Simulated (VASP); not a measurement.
## Sn4Au3 (a cell with a defect): single point with PBEsol

Sn4Au3 (a cell with a defect):

```xyz
7
Lattice="4.2979 0.0000 0.0000 -4.2979 7.4443 0.0000 0.0000 0.0000 5.6280" Properties=species:S:1:pos:R:3 pbc="T T T"
Sn    0.0000    2.7159    1.4661
Sn    2.1490    1.0816    4.1431
Sn   -2.1490    5.9859    1.4209
Sn    0.0000    5.0550    4.3400
Au    0.0000    0.1155    5.6472
Au    0.0000   -0.0105    2.7393
Au   -2.1490    3.6673    3.4588
```

The cell isn't the ideal one: hop of Au into the vacancy.

| Quantity | Value |
| --- | --- |
| Program | VASP 6.6.1 |
| Task | single point |
| Functional | PBEsol |
| Potentials or basis | VASP PAW PBE potentials, release 64 (Sn_d, Au) |
| Cutoff | 520 eV |
| k mesh | 4 × 4 × 3 |
| Occupations | gaussian, width 0.05 eV |
| Spin | no spin polarisation |
| Dipole correction | no |
| Further INCAR settings | ALGO = Fast; EDIFF = 1e-07; NBANDS = 54 |

- Pressure: -3.3 GPa
- Largest force: 1.060 eV/Å
- Band gap on the k mesh: none (metal or under the smearing width)

Forces on the atoms (eV/Å):
```
Sn   0.000 -0.046  0.250
Sn   0.000  0.134  0.037
Sn   0.000  0.021  0.189
Sn   0.000 -0.151  0.338
Au   0.000  0.099  0.098
Au   0.000 -0.143  0.145
Au   0.000  0.086 -1.057
```

Stress tensor (GPa, compression positive):
```
-2.06  0.00  0.00
 0.00 -3.66  0.13
 0.00  0.13 -4.18
```

Levels at points of the mesh, in eV from the Fermi level:
```
           k point  band 41  band 42  band 43  band 44  band 45  band 46  band 47  band 48  band 49  band 50
(0.00, 0.00, 0.00)    -1.72    -1.37    -1.21    -0.78     0.47     1.81     1.90     2.96     3.11     3.13
(0.50, 0.00, 0.00)    -1.85    -1.79    -1.33    -1.33    -0.76    -0.74    -0.51     0.60     1.34     2.86
(0.00, 0.50, 0.00)    -1.93    -1.68    -0.85    -0.47     0.33     0.41     1.56     2.51     3.35     3.59
(0.50, 0.50, 0.00)    -3.11    -2.07    -1.51    -0.68    -0.50     0.54     0.90     1.16     1.87     2.02
```

Wall time 5.9 min on 1 thread of Intel(R) Xeon(R) Platinum 8259CL CPU @ 2.50GHz (Skylake/Cascade Lake), with other jobs on the host, peak memory 0.37 GiB.

Caveat: the k mesh is coarse (spacing up to 0.42 Å⁻¹), so the values aren't converged; the PAW data sets were made with another functional, which shifts forces and pressure a little. Spin-orbit coupling is left out, which matters for the levels of Au.
